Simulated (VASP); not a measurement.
# BeNi (Pm-3m) in VASP: relaxation of cell and atoms with PBEsol

Aim: the relaxation of cell and atoms of BeNi with PBEsol.

All numbers are computed with VASP 6.6.1; they aren't measurements. Logs are shortened: lines on timing, memory, paths and dates and some standing lists are left out, and cuts for length are marked.

## Step 1: The cell of the first run

Symmetry: Pm-3m, No. 221, cubic system. Conventional cell: a = 2.584 Å, b = 2.584 Å, c = 2.584 Å, α = 90.00°, β = 90.00°, γ = 90.00°. Within 3.0 Å of Be (site symmetry m-3m) lie 8 Ni at 2.24 Å and 6 Be at 2.58 Å. Ni (site symmetry m-3m) has 8 Be at 2.24 Å and 6 Ni at 2.58 Å within 3.0 Å.

## Step 2: Relaxation of cell and atoms, PBEsol, target pressure 10 GPa, at which the enthalpy is minimised

INCAR reads:

```
SYSTEM = BeNi
ALGO     = Normal         ! electronic algorithm
EDIFF    = 1E-7           ! SCF threshold, eV
EDIFFG   = -0.002         ! ionic threshold
ENCUT    = 600            ! plane-wave cutoff, eV
GGA      = PS             ! functional
IBRION   = 2              ! ionic algorithm
ISIF     = 3              ! what is computed and relaxed
ISMEAR   = -1             ! smearing method
LASPH    = .True.         ! aspherical terms in the spheres
LCHARG   = .False.        ! write CHGCAR
LREAL    = .False.        ! projectors in reciprocal space
LWAVE    = .False.        ! write WAVECAR
NELM     = 60             ! most SCF steps
NSW      = 100            ! ionic steps
PREC     = Accurate       ! precision mode
PSTRESS  = 100.0        
SIGMA    = 0.08           ! smearing width, eV
```

KPOINTS reads:

```
k-points
0
Gamma
  18 18 18
  0 0 0
```

POSCAR reads:

```
BeNi
1.0
    2.5835161329      0.0000000000      0.0000000000
    0.0000000000      2.5835161329      0.0000000000
    0.0000000000      0.0000000000      2.5835161329
Be Ni
1 1
Direct
    0.0000000000      0.0000000000      0.0000000000
    0.5000000000      0.5000000000      0.5000000000
```

Potentials or basis: VASP PAW PBE potentials, release 64 (Be, Ni).

On the command line:

```
> cat potpaw_PBE.64/Be/POTCAR potpaw_PBE.64/Ni/POTCAR > POTCAR
> mpirun -np 1 vasp_std > vasp.out
```

OUTCAR:

```text
SYSTEM = BeNi
   EDIFF = 1E-7
   EDIFFG = -0.002
   ENCUT = 600
   GGA = PS
   IBRION = 2
   ISIF = 3
   ISMEAR = -1
   LASPH = .True.
   LREAL = .False.
   NELM = 60
   NSW = 100
   PREC = Accurate
   PSTRESS = 100.0

 ion  position               nearest neighbor table
   1  0.000  0.000  0.000-   2 2.24   2 2.24   2 2.24   2 2.24   2 2.24   2 2.24   2 2.24   2 2.24

   2  0.500  0.500  0.500-   1 2.24   1 2.24   1 2.24   1 2.24   1 2.24   1 2.24   1 2.24   1 2.24

  LATTYP: Found a simple cubic cell.
 ALAT       =     2.5835161329

  Lattice vectors:

 A1 = (   2.5835161329,   0.0000000000,   0.0000000000)
 A2 = (   0.0000000000,   2.5835161329,   0.0000000000)
 A3 = (   0.0000000000,   0.0000000000,   2.5835161329)

Analysis of symmetry for initial positions (statically):
=====================================================================
 Subroutine PRICEL returns:
 Original cell was already a primitive cell.

 Routine SETGRP: Setting up the symmetry group for a
 simple cubic supercell.

 Subroutine GETGRP returns: Found 48 space group operations
 (whereof 48 operations were pure point group operations)
 out of a pool of 48 trial point group operations.

The static configuration has the point symmetry O_h .

Analysis of symmetry for dynamics (positions and initial velocities):
=====================================================================
 Subroutine PRICEL returns:
 Original cell was already a primitive cell.

 Routine SETGRP: Setting up the symmetry group for a
 simple cubic supercell.

 Subroutine GETGRP returns: Found 48 space group operations
 (whereof 48 operations were pure point group operations)
 out of a pool of 48 trial point group operations.

The dynamic configuration has the point symmetry O_h .

 Subroutine INISYM returns: Found 48 space group operations
 (whereof 48 operations are pure point group operations),
 and found     1 'primitive' translations

----------------------------------------------------------------------------------------

                                     Primitive cell

  volume of cell :      17.2438

  direct lattice vectors                    reciprocal lattice vectors
     2.583516133  0.000000000  0.000000000     0.387069385  0.000000000  0.000000000
     0.000000000  2.583516133  0.000000000     0.000000000  0.387069385  0.000000000
     0.000000000  0.000000000  2.583516133     0.000000000  0.000000000  0.387069385

  length of vectors
     2.583516133  2.583516133  2.583516133     0.387069385  0.387069385  0.387069385

  position of ions in fractional coordinates (direct lattice)
     0.000000000  0.000000000  0.000000000
     0.500000000  0.500000000  0.500000000

  ion indices of the primitive-cell ions
   primitive index   ion index
                 1           1
                 2           2

----------------------------------------------------------------------------------------

 KPOINTS: k-points

Automatic generation of k-mesh.
 Grid dimensions read from file:
 generate k-points for:   18   18   18

 Generating k-lattice:

  Cartesian coordinates                     Fractional coordinates (reciprocal lattice)
     0.021503855  0.000000000  0.000000000     0.055555556  0.000000000  0.000000000
     0.000000000  0.021503855  0.000000000     0.000000000  0.055555556  0.000000000
     0.000000000  0.000000000  0.021503855     0.000000000  0.000000000  0.055555556

  Length of vectors
     0.021503855  0.021503855  0.021503855

  Shift w.r.t. Gamma in fractional coordinates (k-lattice)
     0.000000000  0.000000000  0.000000000

 Subroutine IBZKPT returns following result:
 ===========================================

 Found    220 irreducible k-points:

 Following reciprocal coordinates:
            Coordinates               Weight
  0.000000  0.000000  0.000000      1.000000
  0.055556  0.000000  0.000000      6.000000
  0.111111  0.000000  0.000000      6.000000
  0.166667  0.000000  0.000000      6.000000
  0.222222  0.000000  0.000000      6.000000
  0.277778  0.000000  0.000000      6.000000
[... 16 lines left out ...]
  0.277778  0.111111  0.000000     24.000000
  0.333333  0.111111  0.000000     24.000000
 [... further k-points ...]
   k-points           NKPTS =    220   k-points in BZ     NKDIM =    220   number of bands    NBANDS=     10
   number of dos      NEDOS =    301   number of ions     NIONS =      2
   total plane-waves  NPLWV =  13824
   dimension x,y,z NGX =    24 NGY =   24 NGZ =   24
   dimension x,y,z NGXF=    48 NGYF=   48 NGZF=   48
   ions per type =               1   1
   NGX,Y,Z   is equivalent  to a cutoff of  15.44, 15.44, 15.44 a.u.
   NGXF,Y,Z  is equivalent  to a cutoff of  30.89, 30.89, 30.89 a.u.
 SYSTEM =  BeNi
   PREC   = accura    normal or accurate (medium, high low for compatibility)
   ISTART =      0    job   : 0-new  1-cont  2-samecut
   ICHARG =      2    charge: 1-file 2-atom 10-const
   ISPIN  =      1    spin polarized calculation?
   LNONCOLLINEAR =      F non collinear calculations
   LSORBIT =      F    spin-orbit coupling
   LASPH  =      T    aspherical Exc in radial PAW
   ENCUT  =  600.0 eV  44.10 Ry    6.64 a.u.   5.16  5.16  5.16*2*pi/ulx,y,z
   NELM   =     60;   NELMIN=  2; NELMDL= -5     # of ELM steps
   EDIFF  = 0.1E-06   stopping-criterion for ELM
   LREAL  =      F    real-space projection
   EDIFFG = -.2E-02   stopping-criterion for IOM
   NSW    =    100    number of steps for IOM
   IBRION =      2    ionic relax: 0-MD 1-quasi-New 2-CG
   NFREE  =      1    steps in history (QN), initial steepest desc. (CG)
   ISIF   =      3    stress and relaxation
   ISYM   =      2    0-nonsym 1-usesym 2-fastsym
   POTIM  = 0.5000    time-step for ionic-motion
   TEBEG  =    0.0;   TEEND  =   0.0 temperature during run
   PSTRESS=  100.0 pullay stress
   NELECT =      12.0000    total number of electrons
   NUPDOWN=      -1.0000    fix difference up-down
   EMIN   =  10.00;   EMAX   =-10.00  energy-range for DOS
   EFERMI =   0.00;   METHOD = LEGACY
   ISMEAR =    -1;   SIGMA  =   0.08  broadening in eV -4-tet -1-fermi 0-gaus
   EFERMI_NEDOS =   21; number of points for ismear=-14 and -15
   IALGO  =     38    algorithm
   IMIX   =      4    mixing-type and parameters
     AMIX     =   0.40;   BMIX     =  1.00
     AMIX_MAG =   1.60;   BMIX_MAG =  1.00
  volume/ion in A,a.u.               =       8.62        58.18
  Fermi-wavevector in a.u.,A,eV,Ry     =   1.450744  2.741508 28.635606  2.104658
  Thomas-Fermi vector in A             =   2.568321
   LORBIT       =      0    0 simple, 1 ext, 2 COOP (PROOUT), +10 PAW based schemes
   GGA     = PS    functional components
   LHFCALC =     F    Hartree Fock is set to
   AEXX    =    0.0000 exact exchange contribution
   IVDW    =     0    specifies the selected vdW correction
   LEPSILON=     F    determine dielectric tensor
   LRPA    =     F    only Hartree local field effects (RPA)
 conjugate gradient relaxation of ions
 non-spin polarized calculation
  energy-cutoff  :      600.00
  volume of cell :       17.24
 maximum number of plane-waves:       591
 NGX is ok and might be reduce to    24
   NGX = 11   NGY = 11   NGZ = 11

--------------------------------------- Ionic step        1  -------------------------------------------

 number of electron      12.0000003 magnetization

 Free energy of the ion-electron system (eV)
  ---------------------------------------------------
  ext. energy  EPLUGINS =         0.00000000
  ---------------------------------------------------
  free energy    TOTEN  =       -11.12590807 eV

  energy without entropy =      -11.10683731  energy(sigma->0) =      -11.11637269

------------------------ aborting loop because EDIFF is reached ----------------------------------------

  FORCE on cell =-STRESS in cart. coord.  units (eV):
  Direction    XX          YY          ZZ          XY          YZ          ZX
  --------------------------------------------------------------------------------------
  -------------------------------------------------------------------------------------
  Total        0.0250257      0.0250257      0.0250257     -0.0000000      0.0000000     -0.0000000
  in kB        2.3252184      2.3252184      2.3252184     -0.0000000      0.0000000     -0.0000000
  external PRESSURE =     -97.6747816 kB  Pullay stress =     100.0000000 kB
[... 23 lines left out ...]
  enthalpy is  TOTEN    =       -10.0496338130 eV   P V=        1.0762742533

--------------------------------------- Ionic step        2  -------------------------------------------

 number of electron      11.9999997 magnetization

 E-fermi :  10.2485     XC(G=0): -13.0465

 val. band max:       10.2389175605   @ k =   0.5000   0.1667   0.0000
 cond. band min:      10.2495680479   @ k =   0.5000   0.2778   0.1111
 fundamental gap:      0.0106504873
 Fermi energy:        10.2485160118

 k-point     1 :       0.0000    0.0000    0.0000
  band No.  band energies     occupation
      1      -0.7946      2.00000
      2       6.1472      2.00000
      3       6.1472      2.00000
      4       8.7733      2.00000
      5       8.7733      2.00000
      6       8.7733      2.00000
      7      17.5476      0.00000
      8      17.5476      0.00000
      9      17.5476      0.00000
     10      25.2493      0.00000
[... 334 lines left out ...]
  enthalpy is  TOTEN    =       -10.0615049977 eV   P V=        0.9964579446

--------------------------------------- Ionic step        3  -------------------------------------------

 number of electron      12.0000004 magnetization

 Free energy of the ion-electron system (eV)
  ---------------------------------------------------
  ext. energy  EPLUGINS =         0.00000000
  ---------------------------------------------------
  free energy    TOTEN  =       -11.10254941 eV

  energy without entropy =      -11.08448528  energy(sigma->0) =      -11.09351734

 E-fermi :   9.8098     XC(G=0): -12.8842

 val. band max:        9.8074751066   @ k =   0.5000   0.2778   0.1111
 cond. band min:       9.8152588742   @ k =   0.5000   0.1111   0.0000
 fundamental gap:      0.0077837677
 Fermi energy:         9.8098408435

 k-point     1 :       0.0000    0.0000    0.0000
  band No.  band energies     occupation
      1      -1.0036      2.00000
      2       5.8887      2.00000
      3       5.8887      2.00000
      4       8.3934      2.00000
      5       8.3934      2.00000
      6       8.3934      2.00000
      7      16.9942      0.00000
      8      16.9942      0.00000
      9      16.9942      0.00000
     10      24.5550      0.00000
[... 328 lines left out ...]
  FREE ENERGIE OF THE ION-ELECTRON SYSTEM (eV)
  ---------------------------------------------------
  free  energy   TOTEN  =       -11.1025494059 eV

  energy  without entropy=      -11.0844852822  energy(sigma->0) =      -11.09351734

  enthalpy is  TOTEN    =       -10.0739833283 eV   P V=        1.0285660777

 reached required accuracy - stopping structural energy minimisation
```

Wall time 61 s (1 thread of AMD EPYC 9R45 (Zen 5), shared host); peak memory 0.16 GiB.

Results:

| Property | Result |
| --- | --- |
| Free energy | -11.1025 eV |
| Relaxed volume | 8.24 Å³/atom |
| Relaxed cell | a = 2.545 Å, b = 2.545 Å, c = 2.545 Å, α = 90.00°, β = 90.00°, γ = 90.00° |
| Space group after relaxing (to 0.1 Å) | Pm-3m (No. 221) |
| Energy change on relaxing (the run minimises the enthalpy) | +11.7 meV/atom |
| Ionic steps | 3 |
| Pressure after relaxing | 10.0 GPa |
| Band gap on the k mesh | zero (bands 6 and 7 overlap by 6.66 eV) |

The path:
| step | energy change (eV) | largest force (eV/Å) | pressure (GPa) | volume (Å³) |
| --- | --- | --- | --- | --- |
| 1 | 0.0000 | 0.0000 | 0.23 | 17.24 |
| 2 | 0.0679 | 0.0000 | 18.01 | 15.97 |
| 3 | 0.0234 | 0.0000 | 10.00 | 16.48 |

Final structure:
```
CELL_PARAMETERS angstrom
2.54476 0.00000 0.00000
0.00000 2.54476 0.00000
0.00000 0.00000 2.54476
ATOMIC_POSITIONS crystal
Be 0.00000 0.00000 0.00000
Ni 0.50000 0.50000 0.50000
```

Caveat: the cell is relaxed towards a set pressure, so the run minimises the enthalpy, not the energy; the PAW data sets were made with another functional, which shifts forces and pressure a little.
